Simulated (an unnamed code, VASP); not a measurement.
## Cross-check of SnSb (Stistaite) between VASP and the unnamed code

Wanted: the spread between two codes on one cell, functional and k mesh. The cell is taken from a series of runs on this material, whose earlier steps may have relaxed, scaled, displaced or heated it; both programs get it as it stands.

Method: plane waves, with VASP 6.6.1 beside it; LDA, in the unnamed code.

### Step 1. The starting structure

The structure is cubic, space group Fm-3m (No. 225). The conventional cell has a = 6.039 Å, b = 6.039 Å, c = 6.039 Å, α = 90.00°, β = 90.00°, γ = 90.00°. Sn has 6 Sb at 3.02 Å nearest. Sb has 6 Sn at 3.02 Å nearest. Farther neighbours are not listed.

Structure file:

```
Sn Sb
1.0
     2.13497    1.23263    3.48669
    -2.13497    1.23263    3.48669
     0.00000   -2.46525    3.48669
Sn Sb
1 1
Direct
  0.00000 0.00000 0.00000
  0.50000 0.50000 0.50000
```

### Step 2. VASP: zone-centre phonons, LDA

Second derivatives magnify differences that forces hide, and they need a tight electronic threshold.

Lines of VASP's logs that name or quote its potential files are left out.

Input file INCAR:

```
SYSTEM = SnSb
PREC = Accurate
ENCUT = 500
EDIFF = 1E-08
NELM = 120
ISMEAR = 1
SIGMA = 0.2
LREAL = .FALSE.
ALGO = Normal
GGA = CA
NBANDS = 15
LORBIT = 11
LWAVE = .FALSE.
LCHARG = .FALSE.
ISIF = 2
IBRION = 8
LASPH = .TRUE.
GGA_COMPAT = .FALSE.
KPAR = 2
```

Input file POSCAR:

```
SnSb
1.0
    2.1349730181      1.2326272467      3.4866896345
   -2.1349730181      1.2326272467      3.4866896345
    0.0000000000     -2.4652544934      3.4866896345
Sn Sb
1 1
Direct
    0.0000000000      0.0000000000      0.0000000000
    0.5000000000      0.5000000000      0.5000000000
```

Input file KPOINTS:

```
Automatic mesh
0
Gamma
12 12 12
0 0 0
```

PAW data sets: Sn_d and Sb (LDA family, release 64).

The run is started by

```console
$ mpirun -np 2 vasp_std
```

Numbers of over 12 decimals in the logs are rounded to 6 here.

Log:

```text
[banner, memory and clock lines left out]
running    2 mpi-ranks, on    1 nodes
 distrk:  each k-point on    1 cores,    2 groups
 distr:  one band on    1 cores,    1 groups

 POSCAR found type information on POSCAR SnSb
 POSCAR found :  2 types and       2 ions
 LDA part: xc-table for (Slater(with rela. corr.)+CA(PZ))
 , standard interpolation
 POSCAR, INCAR and KPOINTS ok, starting setup
 FFT: planning ... GRIDC
 FFT: planning ... GRID_SOFT
 FFT: planning ... GRID
 WAVECAR not read
 entering main loop
       N       E                     dE             d eps       ncg     rms          rms(c)
DAV:   1     0.115457873475E+03    0.11546E+03   -0.86207E+03  5698   0.140E+03
DAV:   2     0.144808684126E-01   -0.11544E+03   -0.11302E+03  6300   0.356E+02
DAV:   3    -0.915095924532E+01   -0.91654E+01   -0.90889E+01  7238   0.894E+01
DAV:   4    -0.938364951986E+01   -0.23269E+00   -0.23261E+00  6503   0.156E+01
DAV:   5    -0.939349291240E+01   -0.98434E-02   -0.98431E-02  8454   0.300E+00    0.297E+00
DAV:   6    -0.936396217516E+01    0.29531E-01   -0.45022E-02  7764   0.260E+00    0.171E+00
DAV:   7    -0.935716790987E+01    0.67943E-02   -0.13937E-02  7602   0.123E+00    0.398E-01
DAV:   8    -0.935642377480E+01    0.74414E-03   -0.18030E-03  7500   0.485E-01    0.651E-02
DAV:   9    -0.935643378228E+01   -0.10007E-04   -0.11058E-04  7329   0.954E-02    0.267E-02
DAV:  10    -0.935643520614E+01   -0.14239E-05   -0.73231E-06  7450   0.353E-02    0.762E-03
DAV:  11    -0.935643520506E+01    0.10791E-08   -0.63888E-07  7518   0.740E-03    0.317E-03
DAV:  12    -0.935643519260E+01    0.12461E-07   -0.96382E-08  7538   0.386E-03    0.462E-04
DAV:  13    -0.935643519390E+01   -0.13038E-08   -0.32656E-09  4522   0.466E-04
   1 F= -.93564352E+01 E0= -.93561272E+01  d E =-.923921E-03
 Linear response reoptimize wavefunctions to high precision
DAV:   1    -0.935643519379E+01    0.11050E-09   -0.59075E-10  4627   0.338E-04
DAV:   2    -0.935643519380E+01   -0.12278E-10   -0.13094E-10  4368   0.125E-04
 Linear response DOF=           4
 Linear response progress:
  Degree of freedom:   1/  4
       N       E                     dE             d eps       ncg     rms          rms(c)
RMM:   1    -0.215934455527E+00   -0.21593E+00    0.52953E-01 17241   0.121E+01
RMM:   2    -0.222183634487E+00   -0.62492E-02   -0.13516E-02 25533   0.101E+00    0.492E-02
RMM:   3    -0.222316922858E+00   -0.13329E-03   -0.10411E-03 27047   0.280E-01    0.243E-02
RMM:   4    -0.222281288944E+00    0.35634E-04   -0.80422E-05 27988   0.816E-02    0.991E-03
RMM:   5    -0.222282578706E+00   -0.12898E-05   -0.10060E-05 27817   0.279E-02    0.292E-03
RMM:   6    -0.222282032501E+00    0.54621E-06   -0.80100E-07 28217   0.912E-03    0.147E-03
RMM:   7    -0.222281179145E+00    0.85336E-06   -0.26592E-07 28915   0.360E-03    0.560E-04
RMM:   8    -0.222279458827E+00    0.17203E-05   -0.49218E-08 28424   0.153E-03    0.111E-04
RMM:   9    -0.222278887768E+00    0.57106E-06    0.22601E-07 29613   0.755E-04    0.355E-05
RMM:  10    -0.222278600853E+00    0.28691E-06    0.62062E-08 29632   0.405E-04    0.631E-06
RMM:  11    -0.222278583020E+00    0.17833E-07    0.13646E-07 30511   0.245E-04    0.685E-06
RMM:  12    -0.222278699959E+00   -0.11694E-06    0.80428E-08 29129   0.169E-04    0.181E-05
RMM:  13    -0.222278513877E+00    0.18608E-06    0.57055E-08 28517   0.128E-04    0.744E-06
RMM:  14    -0.222278463469E+00    0.50407E-07    0.26276E-08 30480   0.997E-05    0.522E-06
RMM:  15    -0.222278438293E+00    0.25176E-07    0.14207E-08 30770   0.843E-05    0.439E-06
RMM:  16    -0.222278365766E+00    0.72527E-07    0.10569E-08 29933   0.787E-05    0.128E-06
RMM:  17    -0.222278352379E+00    0.13387E-07    0.55308E-09 31280   0.730E-05    0.583E-08
 first order change of Fermi-energy   0.83123E-05
 force on displaced ion       1 direction 1 :  -1.524  -0.000  -0.000
 Linear response progress:
  Degree of freedom:   2/  4
       N       E                     dE             d eps       ncg     rms          rms(c)
RMM:   1    -0.215894057563E+00   -0.21589E+00    0.52988E-01  6848   0.121E+01
RMM:   2    -0.222184240732E+00   -0.62902E-02   -0.13531E-02 10144   0.101E+00    0.494E-02
RMM:   3    -0.222318674456E+00   -0.13443E-03   -0.10404E-03 10753   0.283E-01    0.243E-02
RMM:   4    -0.222283957595E+00    0.34717E-04   -0.79552E-05 11105   0.819E-02    0.101E-02
RMM:   5    -0.222284481527E+00   -0.52393E-06   -0.98512E-06 11017   0.279E-02    0.293E-03
RMM:   6    -0.222283805439E+00    0.67609E-06   -0.13825E-06 11258   0.904E-03    0.147E-03
RMM:   7    -0.222282765306E+00    0.10401E-05    0.16434E-07 11183   0.337E-03    0.570E-04
RMM:   8    -0.222281125421E+00    0.16399E-05    0.48125E-08 11125   0.131E-03    0.113E-04
RMM:   9    -0.222280647908E+00    0.47751E-06    0.14114E-07 11698   0.606E-04    0.234E-05
RMM:  10    -0.222280509921E+00    0.13799E-06    0.11847E-07 11891   0.313E-04    0.279E-06
RMM:  11    -0.222280485057E+00    0.24864E-07    0.12539E-07 12026   0.190E-04    0.491E-06
RMM:  12    -0.222280483307E+00    0.17500E-08    0.81540E-08 11705   0.131E-04    0.615E-06
 first order change of Fermi-energy  -0.29356E-03
 force on displaced ion       1 direction 3 :   0.000   0.000  -1.522
 Linear response progress:
  Degree of freedom:   3/  4
       N       E                     dE             d eps       ncg     rms          rms(c)
RMM:   1    -0.283784737275E-01   -0.28378E-01    0.92293E-03 26970   0.113E+00
RMM:   2    -0.263243351208E-01    0.20541E-02   -0.20850E-03 26486   0.251E-01    0.457E-02
RMM:   3    -0.263976352267E-01   -0.73300E-04   -0.10225E-04 27057   0.639E-02    0.261E-02
RMM:   4    -0.265080762756E-01   -0.11044E-03   -0.12956E-05 26778   0.256E-02    0.481E-03
RMM:   5    -0.265308639050E-01   -0.22788E-04   -0.70857E-07 27528   0.592E-03    0.102E-03
RMM:   6    -0.265283323629E-01    0.25315E-05   -0.46341E-08 26591   0.190E-03    0.485E-04
RMM:   7    -0.265277115720E-01    0.62079E-06    0.89548E-08 28108   0.420E-04    0.450E-05
RMM:   8    -0.265277161402E-01   -0.45683E-08   -0.22830E-08 29276   0.106E-04    0.158E-05
 first order change of Fermi-energy  -0.98004E-05
 force on displaced ion       2 direction 1 :  -1.519   0.000  -0.000
 Linear response progress:
  Degree of freedom:   4/  4
       N       E                     dE             d eps       ncg     rms          rms(c)
RMM:   1    -0.283176099013E-01   -0.28318E-01    0.98566E-03 10786   0.113E+00
RMM:   2    -0.263251680495E-01    0.19924E-02   -0.19854E-03 10497   0.243E-01    0.456E-02
RMM:   3    -0.263980086688E-01   -0.72841E-04   -0.95054E-05 10707   0.631E-02    0.262E-02
RMM:   4    -0.265102660844E-01   -0.11226E-03   -0.13138E-05 10573   0.261E-02    0.471E-03
RMM:   5    -0.265319387954E-01   -0.21673E-04   -0.72568E-07 10929   0.604E-03    0.103E-03
RMM:   6    -0.265296549956E-01    0.22838E-05   -0.19101E-08 10524   0.182E-03    0.511E-04
RMM:   7    -0.265290265498E-01    0.62845E-06    0.30936E-08 10972   0.426E-04    0.567E-05
RMM:   8    -0.265290387881E-01   -0.12238E-07    0.33105E-08 11441   0.101E-04    0.167E-05
RMM:   9    -0.265289676496E-01    0.71138E-07    0.55729E-08 11384   0.390E-05    0.344E-06
RMM:  10    -0.265289778427E-01   -0.10193E-07    0.41778E-08 11347   0.220E-05    0.132E-06
RMM:  11    -0.265289794046E-01   -0.15619E-08    0.30353E-08  9771   0.181E-05    0.214E-07
 first order change of Fermi-energy   0.69207E-03
 force on displaced ion       2 direction 3 :   0.000  -0.000  -1.518
 Linear response finished
```

Parts of OUTCAR (step 2):

```text
ion  position               nearest neighbor table
   1  0.000  0.000  0.000-   2 3.02   2 3.02   2 3.02   2 3.02   2 3.02   2 3.02
   2  0.500  0.500  0.500-   1 3.02   1 3.02   1 3.02   1 3.02   1 3.02   1 3.02

  LATTYP: Found a trigonal (rhomboedric) cell.
 ALAT       =     4.2701855141
 COS(alpha) =     0.5000560798

 Subroutine GETGRP returns: Found 12 space group operations
 (whereof 12 operations were pure point group operations)

The static configuration has the point symmetry D_3d.

 Found    189 irreducible k-points:

   k-points           NKPTS =    189   k-points in BZ     NKDIM =    189   number of bands    NBANDS=     15

   dimension x,y,z NGX =    32 NGY =   32 NGZ =   32
   dimension x,y,z NGXF=    64 NGYF=   64 NGZF=   64

   ENCUT  =  500.0 eV  36.75 Ry    6.06 a.u.   7.79  7.79  7.79*2*pi/ulx,y,z

   NELECT =      19.0000    total number of electrons

 k-points in reciprocal lattice and weights: Automatic mesh
   0.00000000  0.00000000  0.00000000       0.001
   0.08333333 -0.00000000  0.00000000       0.003
   0.16666667  0.00000000  0.00000000       0.003
   0.25000000  0.00000000  0.00000000       0.003
   0.33333333 -0.00000000  0.00000000       0.003
   0.41666667  0.00000000  0.00000000       0.003
   0.50000000  0.00000000  0.00000000       0.002
   0.08333333  0.08333333  0.00000000       0.003
   0.16666667  0.08333333  0.00000000       0.007
[...]
-0.41666667  0.50000000  0.41666667       0.003
   0.50000000  0.50000000  0.50000000       0.001

 average (electrostatic) potential at core
       1 -99.0676       2 -85.7310

  Total        0.0467390      0.0467390      0.0460433      0.0000000      0.0000000      0.0000000
  in kB        1.3601964      1.3601964      1.3399480      0.0000000      0.0000000      0.0000000
  external PRESSURE =       1.3534470 kB  Pullay stress =       0.0000000 kB

  energy-cutoff  :      500.00
  volume of cell :       55.05
      direct lattice vectors                 reciprocal lattice vectors
     2.134973018  1.232627247  3.486689634     0.234194997  0.135212545  0.095601665
    -2.134973018  1.232627247  3.486689634    -0.234194997  0.135212545  0.095601665
     0.000000000 -2.465254493  3.486689634     0.000000000 -0.270425089  0.095601665

 POSITION                                       TOTAL-FORCE (eV/Angst)
 -----------------------------------------------------------------------------------
      0.00000      0.00000      0.00000         0.000000      0.000000      0.000000
      0.00000      0.00000      5.23003         0.000000      0.000000     -0.000000
 -----------------------------------------------------------------------------------
    total drift:                               -0.000000     -0.000000     -0.000000

 Eigenvectors and eigenvalues of the dynamical matrix
 ----------------------------------------------------

   1 f  =    2.487437 THz    15.629030 2PiTHz   82.971978 cm-1    10.287210 meV
             X         Y         Z           dx          dy          dz
      0.000000  0.000000  0.000000     0.712184   -0.000000    0.000000
      0.000000  0.000000  5.230034    -0.701993    0.000000    0.000000

   2 f  =    2.487437 THz    15.629030 2PiTHz   82.971978 cm-1    10.287210 meV
             X         Y         Z           dx          dy          dz
      0.000000  0.000000  0.000000     0.000000    0.712184   -0.000000
      0.000000  0.000000  5.230034    -0.000000   -0.701993    0.000000

   3 f  =    2.486055 THz    15.620344 2PiTHz   82.925869 cm-1    10.281493 meV
             X         Y         Z           dx          dy          dz
      0.000000  0.000000  0.000000     0.000000    0.000000    0.711959
      0.000000  0.000000  5.230034    -0.000000   -0.000000   -0.702221

   4 f/i=    0.001405 THz     0.008827 2PiTHz    0.046862 cm-1     0.005810 meV
             X         Y         Z           dx          dy          dz
      0.000000  0.000000  0.000000     0.000000    0.000000    0.702221
      0.000000  0.000000  5.230034     0.000000    0.000000    0.711959

   5 f/i=    0.002201 THz     0.013828 2PiTHz    0.073413 cm-1     0.009102 meV
             X         Y         Z           dx          dy          dz
      0.000000  0.000000  0.000000     0.249458    0.656174   -0.000000
      0.000000  0.000000  5.230034     0.253079    0.665700   -0.000000

   6 f/i=    0.002201 THz     0.013828 2PiTHz    0.073413 cm-1     0.009102 meV
             X         Y         Z           dx          dy          dz
      0.000000  0.000000  0.000000    -0.656174    0.249458   -0.000000
      0.000000  0.000000  5.230034    -0.665700    0.253079   -0.000000

 ELASTIC MODULI CONTR FROM IONIC RELAXATION (kBar)
 Direction    XX          YY          ZZ          XY          YZ          ZX
 --------------------------------------------------------------------------------
 XX           0.0000      0.0000      0.0000      0.0000      0.0000      0.0000
 YY           0.0000      0.0000      0.0000      0.0000      0.0000      0.0000
 ZZ           0.0000      0.0000      0.0000      0.0000      0.0000      0.0000
 XY           0.0000      0.0000      0.0000      0.0000      0.0000      0.0000
 YZ           0.0000      0.0000      0.0000      0.0000      0.0000      0.0000
 ZX           0.0000      0.0000      0.0000      0.0000      0.0000      0.0000
 --------------------------------------------------------------------------------
```

(Part 1 of 2 ends here.)

[Lines on the potential files, build, host, timing and source positions are cut from VASP's logs without a mark.]

[Logs are printed without paths, hosts, clocks, repeated set-up lines and the standing remarks that a program may print on its own settings, such as how far it seeks lower states.]

[Hosts, paths, dates, database ids (printed as entryN), source tags and the programs' standing remarks are cut or masked in the printed files.]

[VASP runs that did not converge can be left out without a line of their own.]
